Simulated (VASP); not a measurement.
# NiTe2 (P-3m1) in VASP: single point with PBEsol

Aim: the single point of NiTe2 with PBEsol.

Everything below comes from runs of VASP 6.6.1. Logs are shortened: lines on timing, memory, paths and dates and some standing lists are left out, and cuts for length are marked.

### 1 The cell of the first run

It takes space group P-3m1 (No. 164, trigonal). Conventional cell: a = 3.835 Å, b = 3.835 Å, c = 5.255 Å, α = 90.00°, β = 90.00°, γ = 120.00°. Ni (site symmetry -3m) has 6 Te at 2.57 Å within 3.4 Å. Te (site symmetry 3m) has 3 Ni at 2.57 Å and 6 Te at 3.44 Å within 3.5 Å.

### 2 Single point, PBEsol, collinear spin, zero start

INCAR reads:

```
PREC = Accurate
ENCUT = 520
EDIFF = 1E-6
ISMEAR = -1
SIGMA = 0.03
LREAL = F
LASPH = T
NELM = 150
ALGO = Normal
ISIF = 2
LWAVE = F
LCHARG = F
ISPIN = 2
MAGMOM = 0 0 0 0 0 0
LORBIT = 11
LMAXMIX = 4
GGA = PS
NBANDS = 35
ISYM = 0
```

KPOINTS reads:

```
Automatic mesh
0
Gamma
  4 7 5
```

POSCAR reads:

```
NiTe2
1.0
    7.6700022300      0.0000000000      0.0000000000
   -1.9175005600      3.3212083900      0.0000000000
    0.0000000000      0.0000000000      5.2550000000
Ni Te
2 4
Direct
    0.0000000000      0.0000000000      0.0000000000
    0.5000000000      0.0000000000      0.0000000000
    0.1666666700      0.6666666700      0.2500000000
    0.6666666700      0.6666666700      0.2500000000
    0.3333333300      0.3333333300      0.7500000000
    0.8333333300      0.3333333300      0.7500000000
```

Potentials or basis: VASP PAW PBE potentials, release 64 (Ni, Te).

The run is started by

```bash
$ cat potpaw_PBE.64/Ni/POTCAR potpaw_PBE.64/Te/POTCAR > POTCAR
$ mpirun -np 1 vasp_std > vasp.out
```

OUTCAR:

```text
PREC = Accurate
   ENCUT = 520
   EDIFF = 1E-6
   ISMEAR = -1
   LREAL = F
   LASPH = T
   NELM = 150
   ISIF = 2
   ISPIN = 2
   LORBIT = 11
   GGA = PS
   ISYM = 0

 ion  position               nearest neighbor table
   1  0.000  0.000  0.000-   4 2.57   5 2.57   3 2.57   6 2.57   6 2.57   3 2.57
   2  0.500  0.000  0.000-   3 2.57   6 2.57   4 2.57   5 2.57   4 2.57   5 2.57
   3  0.167  0.667  0.250-   2 2.57   1 2.57   1 2.57   5 3.44   5 3.44   5 3.44   5 3.44   6 3.44
                             6 3.44
   4  0.667  0.667  0.250-   1 2.57   2 2.57   2 2.57   6 3.44   6 3.44   6 3.44   6 3.44   5 3.44
                             5 3.44
   5  0.333  0.333  0.750-   1 2.57   2 2.57   2 2.57   3 3.44   3 3.44   3 3.44   3 3.44   4 3.44
                             4 3.44
   6  0.833  0.333  0.750-   2 2.57   1 2.57   1 2.57   4 3.44   4 3.44   4 3.44   4 3.44   3 3.44
                             3 3.44

IMPORTANT INFORMATION: All symmetrisations will be switched off!
NOSYMM: (Re-)initialisation of all symmetry stuff for point group C_1.

----------------------------------------------------------------------------------------

                                     Primitive cell

  volume of cell :     133.8642

  direct lattice vectors                    reciprocal lattice vectors
     7.670002230  0.000000000  0.000000000     0.130378059  0.075273807  0.000000000
    -1.917500560  3.321208390  0.000000000     0.000000000  0.301095229  0.000000000
     0.000000000  0.000000000  5.255000000     0.000000000  0.000000000  0.190294957

  length of vectors
     7.670002230  3.835001117  5.255000000     0.150547614  0.301095229  0.190294957

  position of ions in fractional coordinates (direct lattice)
     0.000000000  0.000000000  0.000000000
     0.500000000  0.000000000  0.000000000
     0.166666670  0.666666670  0.250000000
     0.666666670  0.666666670  0.250000000
     0.333333330  0.333333330  0.750000000
     0.833333330  0.333333330  0.750000000

  ion indices of the primitive-cell ions
   primitive index   ion index
                 1           1
                 2           2
                 3           3
                 4           4
                 5           5
                 6           6

----------------------------------------------------------------------------------------

 KPOINTS: Automatic mesh

Automatic generation of k-mesh.
 Grid dimensions read from file:
 generate k-points for:    4    7    5

 Generating k-lattice:

  Cartesian coordinates                     Fractional coordinates (reciprocal lattice)
     0.032594515  0.018818452  0.000000000     0.250000000  0.000000000  0.000000000
     0.000000000  0.043013604  0.000000000     0.000000000  0.142857143  0.000000000
     0.000000000  0.000000000  0.038058991     0.000000000  0.000000000  0.200000000

  Length of vectors
     0.037636904  0.043013604  0.038058991

  Shift w.r.t. Gamma in fractional coordinates (k-lattice)
     0.000000000  0.000000000  0.000000000

 -----------------------------------------------------------------------------
|                                                                             |
|           W    W    AA    RRRRR   N    N  II  N    N   GGGG   !!!           |
|           W    W   A  A   R    R  NN   N  II  NN   N  G    G  !!!           |
|           W    W  A    A  R    R  N N  N  II  N N  N  G       !!!           |
|           W WW W  AAAAAA  RRRRR   N  N N  II  N  N N  G  GGG   !            |
|           WW  WW  A    A  R   R   N   NN  II  N   NN  G    G                |
|           W    W  A    A  R    R  N    N  II  N    N   GGGG   !!!           |
|                                                                             |
|     Your reciprocal lattice and k-lattice belong to different lattice       |
|     classes:                                                                |
|                                                                             |
|        The reciprocal lattice is simple orthorhombic,                       |
|        whereas your k-lattice is simple monoclinic.                         |
|                                                                             |
|     Results are often still useful ...                                      |
|                                                                             |
 -----------------------------------------------------------------------------

 WARNING: IBZKPT: internal override: KBLOWUP is changed to .FALSE.
      ... skipping the blow-up phase ...

 Subroutine IBZKPT returns following result:
 ===========================================

 Found     71 irreducible k-points:

 Following reciprocal coordinates:
            Coordinates               Weight
  0.000000  0.000000  0.000000      1.000000
  0.250000  0.000000  0.000000      2.000000
  0.500000  0.000000  0.000000      1.000000
  0.000000  0.142857  0.000000      2.000000
  0.250000  0.142857  0.000000      2.000000
  0.500000  0.142857  0.000000      2.000000
[... 16 lines left out ...]
 -0.250000  0.142857  0.200000      2.000000
  0.000000  0.285714  0.200000      2.000000
 [... further k-points ...]
   k-points           NKPTS =     71   k-points in BZ     NKDIM =     71   number of bands    NBANDS=     35
   number of dos      NEDOS =    301   number of ions     NIONS =      6
   total plane-waves  NPLWV =  72000
   dimension x,y,z NGX =    60 NGY =   30 NGZ =   40
   dimension x,y,z NGXF=   120 NGYF=   60 NGZF=   80
   ions per type =               2   4
   NGX,Y,Z   is equivalent  to a cutoff of  13.00, 13.00, 12.65 a.u.
   NGXF,Y,Z  is equivalent  to a cutoff of  26.01, 26.01, 25.31 a.u.
 SYSTEM =  unknown system
   PREC   = accura    normal or accurate (medium, high low for compatibility)
   ISTART =      0    job   : 0-new  1-cont  2-samecut
   ICHARG =      2    charge: 1-file 2-atom 10-const
   ISPIN  =      2    spin polarized calculation?
   LNONCOLLINEAR =      F non collinear calculations
   LSORBIT =      F    spin-orbit coupling
   LASPH  =      T    aspherical Exc in radial PAW
   ENCUT  =  520.0 eV  38.22 Ry    6.18 a.u.  14.26  7.13  9.77*2*pi/ulx,y,z
   NELM   =    150;   NELMIN=  2; NELMDL= -5     # of ELM steps
   EDIFF  = 0.1E-05   stopping-criterion for ELM
   LREAL  =      F    real-space projection
   EDIFFG = 0.1E-04   stopping-criterion for IOM
   NSW    =      0    number of steps for IOM
   IBRION =     -1    ionic relax: 0-MD 1-quasi-New 2-CG
   NFREE  =      0    steps in history (QN), initial steepest desc. (CG)
   ISIF   =      2    stress and relaxation
   ISYM   =      0    0-nonsym 1-usesym 2-fastsym
   POTIM  = 0.5000    time-step for ionic-motion
   TEBEG  =    0.0;   TEEND  =   0.0 temperature during run
   PSTRESS=    0.0 pullay stress
   NELECT =      44.0000    total number of electrons
   NUPDOWN=      -1.0000    fix difference up-down
   EMIN   =  10.00;   EMAX   =-10.00  energy-range for DOS
   EFERMI =   0.00;   METHOD = LEGACY
   ISMEAR =    -1;   SIGMA  =   0.03  broadening in eV -4-tet -1-fermi 0-gaus
   EFERMI_NEDOS =   21; number of points for ismear=-14 and -15
   IALGO  =     38    algorithm
   IMIX   =      4    mixing-type and parameters
     AMIX     =   0.40;   BMIX     =  1.00
     AMIX_MAG =   1.60;   BMIX_MAG =  1.00
  volume/ion in A,a.u.               =      22.31       150.56
  Fermi-wavevector in a.u.,A,eV,Ry     =   1.129807  2.135026 17.367346  1.276464
  Thomas-Fermi vector in A             =   2.266502
   LORBIT       =     11    0 simple, 1 ext, 2 COOP (PROOUT), +10 PAW based schemes
   GGA     = PS    functional components
   LHFCALC =     F    Hartree Fock is set to
   AEXX    =    0.0000 exact exchange contribution
   IVDW    =     0    specifies the selected vdW correction
   LEPSILON=     F    determine dielectric tensor
   LRPA    =     F    only Hartree local field effects (RPA)
 spin polarized calculation
  energy-cutoff  :      520.00
  volume of cell :      133.86
 maximum number of plane-waves:      3631
 NGX is ok and might be reduce to    60
   NGX = 29   NGY = 15   NGZ = 19

 number of electron      43.9999978 magnetization       0.0000012

 number of electron      43.9999978 magnetization      -0.0000001

 Free energy of the ion-electron system (eV)
  ---------------------------------------------------
  ext. energy  EPLUGINS =         0.00000000
  ---------------------------------------------------
  free energy    TOTEN  =       -27.96238230 eV

  energy without entropy =      -27.95129854  energy(sigma->0) =      -27.95684042

 E-fermi :   8.2209     XC(G=0): -10.6643

 val. band max:        8.2182077381   @ k =  -0.2500   0.0000   0.2000
 cond. band min:       8.2257719554   @ k =  -0.2500  -0.2857   0.2000
 fundamental gap:      0.0075642173
 Fermi energy:         8.2208700159

 spin component 1

 k-point     1 :       0.0000    0.0000    0.0000
  band No.  band energies     occupation
      1      -5.6773      1.00000
      2      -3.6593      1.00000
      3      -2.7910      1.00000
      4      -2.2389      1.00000
      5       2.0240      1.00000
      6       2.4291      1.00000
[... 26 lines left out ...]
     33      14.6569      0.00000
     34      14.6577      0.00000

 k-point     2 :       0.2500    0.0000    0.0000
  band No.  band energies     occupation
      1      -5.4990      1.00000
      2      -4.2316      1.00000
      3      -2.4325      1.00000
      4      -2.2135      1.00000
      5       2.2265      1.00000
      6       2.8374      1.00000
[... 26 lines left out ...]
     33      14.9139      0.00000
     34      15.1239      0.00000
[... 775 lines left out ...]
     33      14.7851      0.00000
     34      16.0992      0.00000

 k-point    24 :       0.0000    0.2857    0.2000
  band No.  band energies     occupation
      1      -4.6300      1.00000
      2      -3.6965      1.00000
      3      -2.6454      1.00000
      4      -2.5517      1.00000
      5       2.6753      1.00000
      6       2.7748      1.00000
[... 26 lines left out ...]
     33      16.0156      0.00000
     34      16.3948      0.00000

 [... further k-points ...]

 spin component 2

 k-point     1 :       0.0000    0.0000    0.0000
  band No.  band energies     occupation
      1      -5.6773      1.00000
      2      -3.6593      1.00000
      3      -2.7910      1.00000
      4      -2.2389      1.00000
      5       2.0240      1.00000
      6       2.4291      1.00000
[... 26 lines left out ...]
     33      14.6569      0.00000
     34      14.6577      0.00000

 k-point     2 :       0.2500    0.0000    0.0000
  band No.  band energies     occupation
      1      -5.4990      1.00000
      2      -4.2316      1.00000
      3      -2.4325      1.00000
      4      -2.2135      1.00000
      5       2.2265      1.00000
      6       2.8374      1.00000
[... 26 lines left out ...]
     33      14.9139      0.00000
     34      15.1239      0.00000
[... 775 lines left out ...]
     33      14.7851      0.00000
     34      16.0992      0.00000

 k-point    24 :       0.0000    0.2857    0.2000
  band No.  band energies     occupation
      1      -4.6300      1.00000
      2      -3.6965      1.00000
      3      -2.6454      1.00000
      4      -2.5517      1.00000
      5       2.6753      1.00000
      6       2.7748      1.00000
[... 26 lines left out ...]
     33      16.0156      0.00000
     34      16.3948      0.00000

 [... further k-points ...]

 [bands above 34 left out]

------------------------ aborting loop because EDIFF is reached ----------------------------------------

  FORCE on cell =-STRESS in cart. coord.  units (eV):
  Direction    XX          YY          ZZ          XY          YZ          ZX
  --------------------------------------------------------------------------------------
  -------------------------------------------------------------------------------------
  Total       -0.9931209     -0.9929359     -1.6649238     -0.0131903      0.0183307      0.0294209
  in kB      -11.8863461    -11.8841320    -19.9269392     -0.1578700      0.2193946      0.3521294
  external PRESSURE =     -14.5658058 kB  Pullay stress =       0.0000000 kB

 VOLUME and BASIS-vectors are now :
 -----------------------------------------------------------------------------
  energy-cutoff  :      520.00
  volume of cell :      133.86
      direct lattice vectors                 reciprocal lattice vectors
     7.670002230  0.000000000  0.000000000     0.130378059  0.075273807  0.000000000
    -1.917500560  3.321208390  0.000000000     0.000000000  0.301095229  0.000000000
     0.000000000  0.000000000  5.255000000     0.000000000  0.000000000  0.190294957

 POSITION                                       TOTAL-FORCE (eV/Angst)
 -----------------------------------------------------------------------------------
      0.00000      0.00000      0.00000        -0.000000     -0.000000     -0.000000
      3.83500      0.00000      0.00000        -0.000000     -0.000000      0.000000
      0.00000      2.21414      1.31375        -0.008839     -0.022820     -0.083744
      3.83500      2.21414      1.31375        -0.008702     -0.022743     -0.083691
      1.91750      1.10707      3.94125         0.008702      0.022743      0.083691
      5.75250      1.10707      3.94125         0.008839      0.022820      0.083744
 -----------------------------------------------------------------------------------
    total drift:                               -0.000000      0.000001     -0.000000

  FREE ENERGIE OF THE ION-ELECTRON SYSTEM (eV)
  ---------------------------------------------------
  free  energy   TOTEN  =       -27.9623823016 eV

  energy  without entropy=      -27.9512985445  energy(sigma->0) =      -27.95684042

 total charge

# of ion       s       p       d       tot
------------------------------------------
    1        0.446   0.509   8.407   9.362
    2        0.446   0.509   8.407   9.362
    3        1.404   1.857   0.065   3.326
    4        1.404   1.857   0.065   3.326
    5        1.404   1.857   0.065   3.326
    6        1.404   1.857   0.065   3.326
--------------------------------------------------
tot          6.507   8.446  17.073  32.025

 magnetization (x)

# of ion       s       p       d       tot
------------------------------------------
    1        0.000   0.000   0.000   0.000
    2        0.000   0.000   0.000   0.000
    3       -0.000  -0.000   0.000  -0.000
    4        0.000  -0.000   0.000  -0.000
    5       -0.000  -0.000   0.000  -0.000
    6       -0.000  -0.000   0.000  -0.000
--------------------------------------------------
tot          0.000  -0.000   0.000   0.000
```

Run time: 9.8 min. Hardware: 1 thread of Intel Xeon Platinum 8488C (Sapphire Rapids), shared host; peak memory 0.62 GiB.

Results:

| Quantity | Value |
| --- | --- |
| Free energy | -27.9624 eV |
| Pressure | -1.5 GPa |
| Largest force | 0.087 eV/Å |
| Band gap on the k mesh | zero (filled and empty bands overlap) |
| Net moment | 0.00 μB per cell |
| Valence electrons inside the program's atomic spheres | Ni 9.36; Te 3.33 |

Forces in eV/Å, atoms in the order of the input:
```
Ni   0.000  0.000  0.000
Ni   0.000  0.000  0.000
Te  -0.009 -0.023 -0.084
Te  -0.009 -0.023 -0.084
Te   0.009  0.023  0.084
Te   0.009  0.023  0.084
```

Caveat: no moment was typed at the start, so none could form; the PAW data sets were made with another functional, which shifts forces and pressure a little; spin-orbit coupling is left out, which moves the levels of the heavy elements.
